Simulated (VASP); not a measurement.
# MnSi32 (a cell with a defect) in VASP: relaxation of the atoms with PBE

Aim: the relaxation of the atoms of MnSi32 (a cell with a defect) with PBE.

Everything below comes from runs of VASP 6.6.1. Logs are shortened: lines on timing, memory, paths and dates and some standing lists are left out, and cuts for length are marked.

**1. The cell of the first run**

The cell holds a defect, 33 atoms: a = 9.474 Å, b = 9.474 Å, c = 9.474 Å, α = 109.47°, β = 109.47°, γ = 109.47°.

**2. Relaxation of the atoms, PBE, collinear spin, ferromagnetic start**

INCAR

```
SYSTEM = MnSi32
  PREC = Accurate
  ENCUT = 520
  EDIFF = 1E-6
  ISMEAR = -1
  SIGMA = 0.01
  LREAL = Auto
  LASPH = .True.
  NELM = 150
  ALGO = Normal
  ISIF = 2
  LWAVE = .False.
  LCHARG = .False.
  ISPIN = 2
  MAGMOM = 0 0 0 0 0 0 0 0 0 0 0 0 0 0 0 0 0 0 0 0 0 0 0 0 0 0 0 0 0 0 0 0 5
  LORBIT = 11
  NUPDOWN = 5.0
  LMAXMIX = 4
  GGA = PE
  IBRION = 2
  NSW = 100
  EDIFFG = -0.02
  NELECT = 139.0
  KPAR = 2
  NCORE = 4
```

KPOINTS

```
Automatic mesh
0
Gamma
  2 2 2
  0.5 0.5 0.5
```

POSCAR

```
MnSi32
1.0
   -5.4697000600      5.4697000600      5.4697000600
    5.4697000600     -5.4697000600      5.4697000600
    5.4697000600      5.4697000600     -5.4697000600
Si Mn
32 1
Direct
    0.0000000000      0.0000000000      0.7500000000
    0.0000000000      0.2500000000      0.5000000000
    0.0000000000      0.5000000000      0.2500000000
    0.0000000000      0.7500000000      0.0000000000
    0.2500000000      0.0000000000      0.5000000000
    0.2500000000      0.2500000000      0.2500000000
    0.2500000000      0.5000000000      0.0000000000
    0.2500000000      0.7500000000      0.7500000000
    0.5000000000      0.0000000000      0.2500000000
    0.5000000000      0.2500000000      0.0000000000
    0.5000000000      0.5000000000      0.7500000000
    0.5000000000      0.7500000000      0.5000000000
    0.7500000000      0.0000000000      0.0000000000
    0.7500000000      0.2500000000      0.7500000000
    0.7500000000      0.5000000000      0.5000000000
    0.7500000000      0.7500000000      0.2500000000
    0.0000000000      0.0000000000      0.0000000000
    0.0000000000      0.2500000000      0.7500000000
    0.0000000000      0.5000000000      0.5000000000
    0.0000000000      0.7500000000      0.2500000000
    0.2500000000      0.0000000000      0.7500000000
    0.2500000000      0.2500000000      0.5000000000
    0.2500000000      0.5000000000      0.2500000000
    0.2500000000      0.7500000000      0.0000000000
    0.5000000000      0.0000000000      0.5000000000
    0.5000000000      0.2500000000      0.2500000000
    0.5000000000      0.5000000000      0.0000000000
    0.5000000000      0.7500000000      0.7500000000
    0.7500000000      0.0000000000      0.2500000000
    0.7500000000      0.2500000000      0.0000000000
    0.7500000000      0.5000000000      0.7500000000
    0.7500000000      0.7500000000      0.5000000000
    0.7500000000      0.7500000000      0.7500000000
```

Potentials or basis: VASP PAW PBE potentials, release 64 (Si, Mn_pv).

Started as:

```console
$ cat potpaw_PBE.64/Si/POTCAR potpaw_PBE.64/Mn_pv/POTCAR > POTCAR
$ mpirun -np 8 vasp_std > vasp.out
```

OUTCAR:

```text
SYSTEM = MnSi32
   PREC = Accurate
   ENCUT = 520
   EDIFF = 1E-6
   ISMEAR = -1
   LREAL = Auto
   LASPH = .True.
   NELM = 150
   ISIF = 2
   ISPIN = 2
   LORBIT = 11
   NUPDOWN = 5.0
   GGA = PE
   IBRION = 2
   NSW = 100
   EDIFFG = -0.02
   NELECT = 139.0

 ion  position               nearest neighbor table
   1  0.000  0.000  0.750-  17 2.37  18 2.37  21 2.37  32 2.37  33 2.73
   2  0.000  0.250  0.500-  18 2.37  19 2.37  22 2.37  29 2.37
   3  0.000  0.500  0.250-  19 2.37  20 2.37  23 2.37  30 2.37
   4  0.000  0.750  0.000-  17 2.37  20 2.37  24 2.37  31 2.37  33 2.73
   5  0.250  0.000  0.500-  20 2.37  21 2.37  22 2.37  25 2.37
   6  0.250  0.250  0.250-  17 2.37  22 2.37  23 2.37  26 2.37
   7  0.250  0.500  0.000-  18 2.37  23 2.37  24 2.37  27 2.37
   8  0.250  0.750  0.750-  19 2.37  21 2.37  24 2.37  28 2.37
   9  0.500  0.000  0.250-  24 2.37  25 2.37  26 2.37  29 2.37
  10  0.500  0.250  0.000-  21 2.37  26 2.37  27 2.37  30 2.37
  11  0.500  0.500  0.750-  22 2.37  27 2.37  28 2.37  31 2.37  33 2.73
  12  0.500  0.750  0.500-  23 2.37  25 2.37  28 2.37  32 2.37  33 2.73
  13  0.750  0.000  0.000-  17 2.37  28 2.37  29 2.37  30 2.37  33 2.73
  14  0.750  0.250  0.750-  18 2.37  25 2.37  30 2.37  31 2.37
  15  0.750  0.500  0.500-  19 2.37  26 2.37  31 2.37  32 2.37  33 2.73
  16  0.750  0.750  0.250-  20 2.37  27 2.37  29 2.37  32 2.37
  17  0.000  0.000  0.000-   1 2.37   4 2.37   6 2.37  13 2.37  33 2.37
  18  0.000  0.250  0.750-   1 2.37   2 2.37   7 2.37  14 2.37
  19  0.000  0.500  0.500-   2 2.37   3 2.37   8 2.37  15 2.37
  20  0.000  0.750  0.250-   3 2.37   4 2.37   5 2.37  16 2.37
  21  0.250  0.000  0.750-   1 2.37   5 2.37   8 2.37  10 2.37
  22  0.250  0.250  0.500-   2 2.37   5 2.37   6 2.37  11 2.37
  23  0.250  0.500  0.250-   3 2.37   6 2.37   7 2.37  12 2.37
  24  0.250  0.750  0.000-   4 2.37   7 2.37   8 2.37   9 2.37
  25  0.500  0.000  0.500-   5 2.37   9 2.37  12 2.37  14 2.37
  26  0.500  0.250  0.250-   6 2.37   9 2.37  10 2.37  15 2.37
  27  0.500  0.500  0.000-   7 2.37  10 2.37  11 2.37  16 2.37
  28  0.500  0.750  0.750-   8 2.37  11 2.37  12 2.37  13 2.37  33 2.37
  29  0.750  0.000  0.250-   2 2.37   9 2.37  13 2.37  16 2.37
  30  0.750  0.250  0.000-   3 2.37  10 2.37  13 2.37  14 2.37
  31  0.750  0.500  0.750-   4 2.37  11 2.37  14 2.37  15 2.37  33 2.37
  32  0.750  0.750  0.500-   1 2.37  12 2.37  15 2.37  16 2.37  33 2.37
  33  0.750  0.750  0.750-  17 2.37  28 2.37  31 2.37  32 2.37  13 2.73  15 2.73   1 2.73   4 2.73
                            11 2.73  12 2.73

  LATTYP: Found a body centered cubic cell.
 ALAT       =    10.9394001200

  Lattice vectors:

 A1 = (  -5.4697000600,   5.4697000600,   5.4697000600)
 A2 = (   5.4697000600,  -5.4697000600,   5.4697000600)
 A3 = (   5.4697000600,   5.4697000600,  -5.4697000600)

Analysis of symmetry for initial positions (statically):
=====================================================================
 Subroutine PRICEL returns:
[... 227 lines left out ...]

  energy without entropy =     -192.94364249  energy(sigma->0) =     -192.94364249

------------------------ aborting loop because EDIFF is reached ----------------------------------------

  FORCE on cell =-STRESS in cart. coord.  units (eV):
  Direction    XX          YY          ZZ          XY          YZ          ZX
  --------------------------------------------------------------------------------------
  -------------------------------------------------------------------------------------
  Total      -14.9536529    -14.9536529    -14.9536529     -0.0000000     -0.0000000      0.0000000
  in kB      -36.6022137    -36.6022137    -36.6022137     -0.0000000     -0.0000000      0.0000000
  external PRESSURE =     -36.6022137 kB  Pullay stress =       0.0000000 kB
[... 523 lines left out ...]
--------------------------------------- Ionic step        9  -------------------------------------------

 number of electron     139.0000023 magnetization       5.0000006

 Free energy of the ion-electron system (eV)
  ---------------------------------------------------
  ext. energy  EPLUGINS =         0.00000000
  ---------------------------------------------------
  free energy    TOTEN  =      -193.22487726 eV

  energy without entropy =     -193.22487726  energy(sigma->0) =     -193.22487726

 E-fermi :   5.4113     XC(G=0):  -9.4180

 val. band max:        5.4154126699   @ k =   0.2500   0.2500   0.2500
 cond. band min:       5.8595350108   @ k =  -0.2500   0.2500   0.2500
 fundamental gap:      0.4441223409
 Fermi energy:         5.7799244069

 spin component 1

 k-point     1 :       0.2500    0.2500    0.2500
  band No.  band energies     occupation
      1     -44.2587      1.00000
      2     -44.2587      1.00000
      3     -44.2587      1.00000
      4      -5.5095      1.00000
      5      -5.2001      1.00000
      6      -5.2001      1.00000
[... 157 lines left out ...]
     80       8.0295      0.00000
     81       8.0756      0.00000
 Fermi energy:         5.4112541945

 spin component 2

 k-point     1 :       0.2500    0.2500    0.2500
  band No.  band energies     occupation
      1     -40.5094      1.00000
      2     -40.5094      1.00000
      3     -40.5093      1.00000
      4      -5.4081      1.00000
      5      -5.1566      1.00000
      6      -5.1566      1.00000
[... 157 lines left out ...]
     80       8.1347      0.00000
     81       8.1418      0.00000
 [bands above 81 left out]

------------------------ aborting loop because EDIFF is reached ----------------------------------------

  FORCE on cell =-STRESS in cart. coord.  units (eV):
  Direction    XX          YY          ZZ          XY          YZ          ZX
  --------------------------------------------------------------------------------------
  -------------------------------------------------------------------------------------
  Total      -16.0191980    -16.0191980    -16.0191980     -0.0000000     -0.0000000      0.0000000
  in kB      -39.2103596    -39.2103596    -39.2103596     -0.0000000     -0.0000000      0.0000000
  external PRESSURE =     -39.2103596 kB  Pullay stress =       0.0000000 kB
[... 48 lines left out ...]
  FREE ENERGIE OF THE ION-ELECTRON SYSTEM (eV)
  ---------------------------------------------------
  free  energy   TOTEN  =      -193.2248772639 eV

  energy  without entropy=     -193.2248772639  energy(sigma->0) =     -193.22487726

 reached required accuracy - stopping structural energy minimisation

 total charge

# of ion       s       p       d       tot
------------------------------------------
    1        0.747   0.903   0.000   1.650
    2        0.748   0.919   0.000   1.667
    3        0.748   0.919   0.000   1.667
    4        0.747   0.903   0.000   1.650
    5        0.748   0.919   0.000   1.667
    6        0.751   0.916   0.000   1.667
[... 25 lines left out ...]
   32        0.748   0.915   0.000   1.663
   33        0.267   6.244   5.107  11.618
--------------------------------------------------
tot         24.211  35.537   5.107  64.855

 magnetization (x)

# of ion       s       p       d       tot
------------------------------------------
    1        0.003   0.022   0.000   0.025
    2        0.001   0.008   0.000   0.010
    3        0.001   0.008   0.000   0.010
    4        0.003   0.022   0.000   0.025
    5        0.001   0.008   0.000   0.010
    6        0.003   0.012   0.000   0.015
[... 25 lines left out ...]
   32       -0.001   0.025   0.000   0.024
   33        0.025   0.028   3.491   3.545
--------------------------------------------------
tot          0.083   0.443   3.491   4.017
```

OSZICAR:

```text
N       E                     dE             d eps       ncg     rms          rms(c)
DAV:   1     0.449195249431E+03    0.44920E+03   -0.55793E+04   752   0.131E+03
DAV:   2    -0.145174273544E+03   -0.59437E+03   -0.56132E+03   804   0.208E+02
[... 84 lines left out ...]
DAV:   2    -0.193224909728E+03   -0.27589E-03   -0.31971E-03   896   0.194E-01    0.701E-02
DAV:   3    -0.193224898563E+03    0.11165E-04   -0.34240E-04   896   0.127E-01    0.672E-02
DAV:   4    -0.193224876169E+03    0.22394E-04   -0.10011E-04   887   0.657E-02    0.244E-02
DAV:   5    -0.193224878501E+03   -0.23323E-05   -0.27925E-05   880   0.147E-02    0.131E-02
DAV:   6    -0.193224877448E+03    0.10531E-05   -0.86010E-06   824   0.178E-02    0.600E-03
DAV:   7    -0.193224877264E+03    0.18420E-06   -0.18265E-06   533   0.531E-03
   9 F= -.19322488E+03 E0= -.19322488E+03  d E =-.242897E-02  mag=     5.0000
```

Run time: 3.5 min. Hardware: 8 MPI ranks of Intel Xeon Platinum 8481C at 2.70GHz (Sapphire Rapids), shared host; peak memory 0.38 GiB.

What came out:

```yaml
Free_energy: -193.2249 eV
Energy_gained_by_relaxing: 8.5 meV/atom
Ionic_steps: 9
Largest_force_after_relaxing: 0.019 eV/Å
Net_moment: 5.00 μB per cell
Site_moments: Si +0.03, +0.01, +0.02 (each value once); Mn +3.54 μB
Valence_electrons_inside_the_program's_atomic_spheres: Si 1.65, 1.67, 1.66 (each value once); Mn 11.62
```

Forces on the atoms (eV/Å):
```
Si   0.000  0.000  0.003
Si   0.000  0.000  0.000
Si   0.000  0.000  0.000
Si   0.000  0.003  0.000
Si   0.000  0.000  0.000
Si   0.005  0.005  0.005
Si   0.000  0.000  0.000
Si   0.005 -0.005 -0.005
Si   0.000  0.000  0.000
Si   0.000  0.000  0.000
Si   0.000  0.000 -0.003
Si   0.000 -0.003  0.000
Si   0.003  0.000  0.000
Si  -0.005  0.005 -0.005
Si  -0.003  0.000  0.000
Si  -0.005 -0.005  0.005
Si  -0.011 -0.011 -0.011
Si  -0.002  0.002 -0.003
Si   0.003 -0.002 -0.002
Si  -0.002 -0.003  0.002
Si   0.002 -0.002 -0.003
Si   0.002  0.002  0.003
Si   0.002  0.003  0.002
Si   0.002 -0.003 -0.002
Si  -0.002  0.003 -0.002
Si   0.003  0.002  0.002
Si  -0.002 -0.002  0.003
Si  -0.011  0.011  0.011
Si  -0.003 -0.002  0.002
Si  -0.003  0.002 -0.002
Si   0.011 -0.011  0.011
Si   0.011  0.011 -0.011
Mn   0.000  0.000  0.000
```

Step by step:
```tsv
step	energy change (eV)	largest force (eV/Å)	pressure (GPa)
1	0.0000	1.1604	-3.66
2	-0.1999	0.4686	-3.82
3	-0.2127	0.5415	-3.85
4	-0.2625	0.1715	-3.88
5	-0.2698	0.1380	-3.89
6	-0.2785	0.0417	-3.91
7	-0.2788	0.0504	-3.89
8	-0.2803	0.0313	-3.90
9	-0.2812	0.0186	-3.92
```

Final structure:
```yaml
crystal:
  lattice:
    - [-5.46970, 5.46970, 5.46970]
    - [5.46970, -5.46970, 5.46970]
    - [5.46970, 5.46970, -5.46970]
  atoms:
    - { symbol: Si, position: [0.00202, 0.00202, 0.75000] }
    - { symbol: Si, position: [0.00000, 0.25000, 0.50000] }
    - { symbol: Si, position: [0.00000, 0.50000, 0.25000] }
    - { symbol: Si, position: [0.00202, 0.75000, 0.00202] }
    - { symbol: Si, position: [0.25000, 0.00000, 0.50000] }
    - { symbol: Si, position: [0.25843, 0.25843, 0.25843] }
    - { symbol: Si, position: [0.25000, 0.50000, 0.00000] }
    - { symbol: Si, position: [0.24158, 0.75000, 0.75000] }
    - { symbol: Si, position: [0.50000, 0.00000, 0.25000] }
    - { symbol: Si, position: [0.50000, 0.25000, 0.00000] }
    - { symbol: Si, position: [0.49798, 0.49798, 0.75000] }
    - { symbol: Si, position: [0.49798, 0.75000, 0.49798] }
    - { symbol: Si, position: [0.75000, 0.00202, 0.00202] }
    - { symbol: Si, position: [0.75000, 0.24158, 0.75000] }
    - { symbol: Si, position: [0.75000, 0.49798, 0.49798] }
    - { symbol: Si, position: [0.75000, 0.75000, 0.24158] }
    - { symbol: Si, position: [0.01006, 0.01006, 0.01006] }
    - { symbol: Si, position: [0.00121, 0.25117, 0.75000] }
    - { symbol: Si, position: [0.99996, 0.49879, 0.49879] }
    - { symbol: Si, position: [0.00121, 0.75000, 0.25117] }
    - { symbol: Si, position: [0.25117, 0.00121, 0.75000] }
    - { symbol: Si, position: [0.24883, 0.24883, 0.50004] }
    - { symbol: Si, position: [0.24883, 0.50004, 0.24883] }
    - { symbol: Si, position: [0.25117, 0.75000, 0.00121] }
    - { symbol: Si, position: [0.49879, 0.99996, 0.49879] }
    - { symbol: Si, position: [0.50004, 0.24883, 0.24883] }
    - { symbol: Si, position: [0.49879, 0.49879, 0.99996] }
    - { symbol: Si, position: [0.48994, 0.75000, 0.75000] }
    - { symbol: Si, position: [0.75000, 0.00121, 0.25117] }
    - { symbol: Si, position: [0.75000, 0.25117, 0.00121] }
    - { symbol: Si, position: [0.75000, 0.48994, 0.75000] }
    - { symbol: Si, position: [0.75000, 0.75000, 0.48994] }
    - { symbol: Mn, position: [0.75000, 0.75000, 0.75000] }
```

Caveat: the k points lie up to 0.41 Å⁻¹ apart; the cell carries a net charge on a neutralising background, which shifts energy and pressure; the cell is charged against a uniform background, so pressure and absolute levels hang on convention; the total moment is fixed, so each spin has its own Fermi level.
